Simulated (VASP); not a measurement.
# NbB2 (P6/mmm) in VASP: a series of runs

NbB2 is run at these levels: PBEsol; tasks: density of states.

Everything below comes from runs of VASP 6.6.1. Logs are shortened: lines on timing, memory, paths and dates and some standing lists are left out, and cuts for length are marked.

### Step 1. The cell of the first run

It takes space group P6/mmm (No. 191, hexagonal). The conventional cell has a = 3.097 Å, b = 3.097 Å, c = 3.286 Å, α = 90.00°, β = 90.00°, γ = 120.00°. Within 3.2 Å of Nb (site symmetry 6/mmm) lie 12 B at 2.43 Å and 6 Nb at 3.10 Å. B (site symmetry -6m2) has 3 B at 1.79 Å within 2.4 Å.

### Step 2. Density of states, PBEsol

File POSCAR:

```
NbB2
1.0
    3.0967936318      0.0000000000      0.0000000000
   -1.5483968159      2.6819019554      0.0000000000
    0.0000000000      0.0000000000      3.2862074858
Nb B
1 2
Direct
    0.0000000000      0.0000000000      0.0000000000
    0.3333333333      0.6666666667      0.5000000000
    0.6666666667      0.3333333333      0.5000000000
```

File INCAR.step1:

```
SYSTEM = NbB2
  ALGO = Normal
  EDIFF = 1E-6
  ENCUT = 520
  GGA = PS
  ISIF = 2
  ISMEAR = 0
  LASPH = .TRUE.
  LCHARG = .TRUE.
  LMAXMIX = 4
  LREAL = .FALSE.
  LWAVE = .FALSE.
  NBANDS = 16
  NELM = 100
  PREC = Accurate
  SIGMA = 0.1
```

File KPOINTS.step1:

```
k-points
0
G
  18 18 12
  0 0 0
```

File INCAR.step2:

```
SYSTEM = NbB2
  ALGO = Normal
  EDIFF = 1E-6
  ENCUT = 520
  GGA = PS
  ICHARG = 11
  ISIF = 2
  ISMEAR = -5
  LASPH = .TRUE.
  LCHARG = .FALSE.
  LMAXMIX = 4
  LORBIT = 11
  LREAL = .FALSE.
  LWAVE = .FALSE.
  NBANDS = 16
  NEDOS = 2001
  NELM = 100
  PREC = Accurate
  SIGMA = 0.1
```

File KPOINTS.step2:

```
k-points
0
G
  27 27 18
  0 0 0
```

Potentials or basis: VASP PAW PBE potentials, release 64 (Nb_sv, B).

On the command line:

```
$ cat potpaw_PBE.64/Nb_sv/POTCAR potpaw_PBE.64/B/POTCAR > POTCAR
$ cp INCAR.step1 INCAR
$ cp KPOINTS.step1 KPOINTS
$ mpirun -np 1 vasp_std > vasp.out
$ cp INCAR.step2 INCAR
$ cp KPOINTS.step2 KPOINTS
$ mpirun -np 1 vasp_std > vasp.out
```

OUTCAR:

```text
SYSTEM = NbB2
   EDIFF = 1E-6
   ENCUT = 520
   GGA = PS
   ICHARG = 11
   ISIF = 2
   ISMEAR = -5
   LASPH = .TRUE.
   LORBIT = 11
   LREAL = .FALSE.
   NELM = 100
   PREC = Accurate

 ion  position               nearest neighbor table
   1  0.000  0.000  0.000-   2 2.43   3 2.43   2 2.43   3 2.43   2 2.43   2 2.43   3 2.43   3 2.43
                             3 2.43   3 2.43   2 2.43   2 2.43
   2  0.333  0.667  0.500-   3 1.79   3 1.79   3 1.79   1 2.43   1 2.43   1 2.43   1 2.43   1 2.43
                             1 2.43
   3  0.667  0.333  0.500-   2 1.79   2 1.79   2 1.79   1 2.43   1 2.43   1 2.43   1 2.43   1 2.43
                             1 2.43

  LATTYP: Found a hexagonal cell.
 ALAT       =     3.0967936318
 C/A-ratio  =     1.0611645064

  Lattice vectors:

 A1 = (   3.0967936318,   0.0000000000,   0.0000000000)
 A2 = (  -1.5483968159,   2.6819019554,   0.0000000000)
 A3 = (   0.0000000000,   0.0000000000,   3.2862074858)

Analysis of symmetry for initial positions (statically):
=====================================================================
 Subroutine PRICEL returns:
 Original cell was already a primitive cell.

 Routine SETGRP: Setting up the symmetry group for a
 hexagonal supercell.

 Subroutine GETGRP returns: Found 24 space group operations
 (whereof 24 operations were pure point group operations)
 out of a pool of 24 trial point group operations.

The static configuration has the point symmetry D_6h.

Analysis of symmetry for dynamics (positions and initial velocities):
=====================================================================
 Subroutine PRICEL returns:
 Original cell was already a primitive cell.

 Routine SETGRP: Setting up the symmetry group for a
 hexagonal supercell.

 Subroutine GETGRP returns: Found 24 space group operations
 (whereof 24 operations were pure point group operations)
 out of a pool of 24 trial point group operations.

The dynamic configuration has the point symmetry D_6h.

 Subroutine INISYM returns: Found 24 space group operations
 (whereof 24 operations are pure point group operations),
 and found     1 'primitive' translations

----------------------------------------------------------------------------------------

                                     Primitive cell

  volume of cell :      27.2929

[... 87 lines left out ...]
   LNONCOLLINEAR =      F non collinear calculations
   LSORBIT =      F    spin-orbit coupling
   LASPH  =      T    aspherical Exc in radial PAW
   ENCUT  =  520.0 eV  38.22 Ry    6.18 a.u.   5.76  5.76  6.11*2*pi/ulx,y,z
   NELM   =    100;   NELMIN=  2; NELMDL=  0     # of ELM steps
   EDIFF  = 0.1E-05   stopping-criterion for ELM
   LREAL  =      F    real-space projection
[... 7 lines left out ...]
   TEBEG  =    0.0;   TEEND  =   0.0 temperature during run
   PSTRESS=    0.0 pullay stress
   NELECT =      19.0000    total number of electrons
   NUPDOWN=      -1.0000    fix difference up-down
   EMIN   =  10.00;   EMAX   =-10.00  energy-range for DOS
   EFERMI =   0.00;   METHOD = LEGACY
   ISMEAR =    -5;   SIGMA  =   0.10  broadening in eV -4-tet -1-fermi 0-gaus
   EFERMI_NEDOS =   21; number of points for ismear=-14 and -15
   IALGO  =     38    algorithm
   IMIX   =      4    mixing-type and parameters
     AMIX     =   0.40;   BMIX     =  1.00
     AMIX_MAG =   1.60;   BMIX_MAG =  1.00
  volume/ion in A,a.u.               =       9.10        61.39
  Fermi-wavevector in a.u.,A,eV,Ry     =   1.450917  2.741836 28.642453  2.105161
  Thomas-Fermi vector in A             =   2.568474
   LORBIT       =     11    0 simple, 1 ext, 2 COOP (PROOUT), +10 PAW based schemes
   GGA     = PS    functional components
   LHFCALC =     F    Hartree Fock is set to
   AEXX    =    0.0000 exact exchange contribution
   IVDW    =     0    specifies the selected vdW correction
   LEPSILON=     F    determine dielectric tensor
   LRPA    =     F    only Hartree local field effects (RPA)
 non-spin polarized calculation
 Fermi weights with tetrahedron method with Bloechl corrections
  energy-cutoff  :      520.00
  volume of cell :       27.29
 maximum number of plane-waves:       752
 NGX is ok and might be reduce to    24

 number of electron      19.0000000 magnetization

 Free energy of the ion-electron system (eV)
  ---------------------------------------------------
  ext. energy  EPLUGINS =         0.00000000
  ---------------------------------------------------
  free energy    TOTEN  =       -27.40588600 eV

  energy without entropy =      -27.40588600  energy(sigma->0) =      -27.40588600

 E-fermi :  12.6792     XC(G=0): -13.2392

 val. band max:       12.7725805275   @ k =   0.1481   0.1481   0.0000
 cond. band min:      12.5793853398   @ k =   0.2963   0.2963   0.0556
 fundamental gap:     -0.1931951877
 Fermi energy:        12.6791866944

 k-point     1 :       0.0000    0.0000    0.0000
  band No.  band energies     occupation
      1     -42.9927      2.00000
      2     -19.2033      2.00000
      3     -18.7526      2.00000
      4     -18.7525      2.00000
      5      -1.7159      2.00000
      6       8.2171      2.00000
[... 433 lines left out ...]
      3     -19.0852      2.00000
      4     -18.9166      2.00000
      5       0.9695      2.00000
      6       4.0080      2.00000
[... 8 lines left out ...]
     15      20.6152      0.00000
     16      21.1215      0.00000

 [... further k-points ...]
[... 5 lines left out ...]
  --------------------------------------------------------------------------------------
  -------------------------------------------------------------------------------------
  Total       -0.0288763     -0.0288763     -0.0725498      0.0000000     -0.0000000      0.0000000
  in kB       -1.6951270     -1.6951270     -4.2588946      0.0000000     -0.0000000      0.0000000
  external PRESSURE =      -2.5497162 kB  Pullay stress =       0.0000000 kB

 VOLUME and BASIS-vectors are now :
 -----------------------------------------------------------------------------
  energy-cutoff  :      520.00
  volume of cell :       27.29
      direct lattice vectors                 reciprocal lattice vectors
     3.096793632  0.000000000  0.000000000     0.322914640  0.186434854  0.000000000
    -1.548396816  2.681901955  0.000000000     0.000000000  0.372869708  0.000000000
     0.000000000  0.000000000  3.286207486     0.000000000  0.000000000  0.304302149

 POSITION                                       TOTAL-FORCE (eV/Angst)
 -----------------------------------------------------------------------------------
      0.00000      0.00000      0.00000        -0.000000      0.000000     -0.000000
     -0.00000      1.78793      1.64310         0.000000      0.000000      0.000000
      1.54840      0.89397      1.64310        -0.000000      0.000000     -0.000000
 -----------------------------------------------------------------------------------
    total drift:                               -0.000000      0.000000     -0.000000

  FREE ENERGIE OF THE ION-ELECTRON SYSTEM (eV)
  ---------------------------------------------------
  free  energy   TOTEN  =       -27.4058860002 eV

  energy  without entropy=      -27.4058860002  energy(sigma->0) =      -27.40588600

 total charge

# of ion       s       p       d       tot
------------------------------------------
    1        2.153   6.058   2.578  10.789
    2        0.665   1.301   0.000   1.966
    3        0.665   1.301   0.000   1.966
--------------------------------------------------
tot          3.483   8.661   2.578  14.722
```

Wall time 2.6 min (1 thread of Intel Xeon Platinum 8488C (Sapphire Rapids), shared host); peak memory 0.43 GiB.

What came out:

```
Valence electrons inside the program's atomic spheres : Nb 10.79; B 1.97
```

Caveat: the PAW data sets were made with another functional, which shifts forces and pressure a little; tetrahedron occupations give inexact forces and stress in metals.

### Step 3. Density of states, PBEsol

File POSCAR:

```
NbB2
1.0
    3.0967936316      0.0000000000      0.0000000000
   -1.5483968158      2.6819019552      0.0000000000
    0.0000000000      0.0000000000      3.2862074859
Nb B
1 2
Direct
    0.0000000000      0.0000000000      0.0000000000
    0.3333333333      0.6666666667      0.5000000000
    0.6666666667      0.3333333333      0.5000000000
```

INCAR.step1 is that of step 2.

KPOINTS.step1 is that of step 2.

INCAR.step2 is that of step 2.

KPOINTS.step2 is that of step 2.

Potentials or basis: VASP PAW PBE potentials, release 64 (Nb_sv, B).

On the command line:

```
$ cat potpaw_PBE.64/Nb_sv/POTCAR potpaw_PBE.64/B/POTCAR > POTCAR
$ cp INCAR.step1 INCAR
$ cp KPOINTS.step1 KPOINTS
$ mpirun -np 1 vasp_std > vasp.out
$ cp INCAR.step2 INCAR
$ cp KPOINTS.step2 KPOINTS
$ mpirun -np 1 vasp_std > vasp.out
```

Wall time 1.8 min (1 thread of Intel Xeon 6975P-C (Granite Rapids), shared host); peak memory 0.43 GiB.

It converged, with:

```yaml
Valence_electrons_inside_the_program's_atomic_spheres: Nb 10.79; B 1.97
```

Levels at points of the mesh, in eV from the Fermi level:
```
           k point  band 6  band 7  band 8  band 9  band 10  band 11  band 12  band 13
(0.00, 0.00, 0.00)   -4.46   -4.46   -4.40   -3.14     1.24     1.24     3.21     3.21
(0.00, 0.00, 0.50)   -8.72   -2.05   -2.05   -1.91    -1.91    -1.24    -1.24     0.74
```

Caveat: the PAW data sets were made with another functional, which shifts forces and pressure a little; tetrahedron occupations give inexact forces and stress in metals.
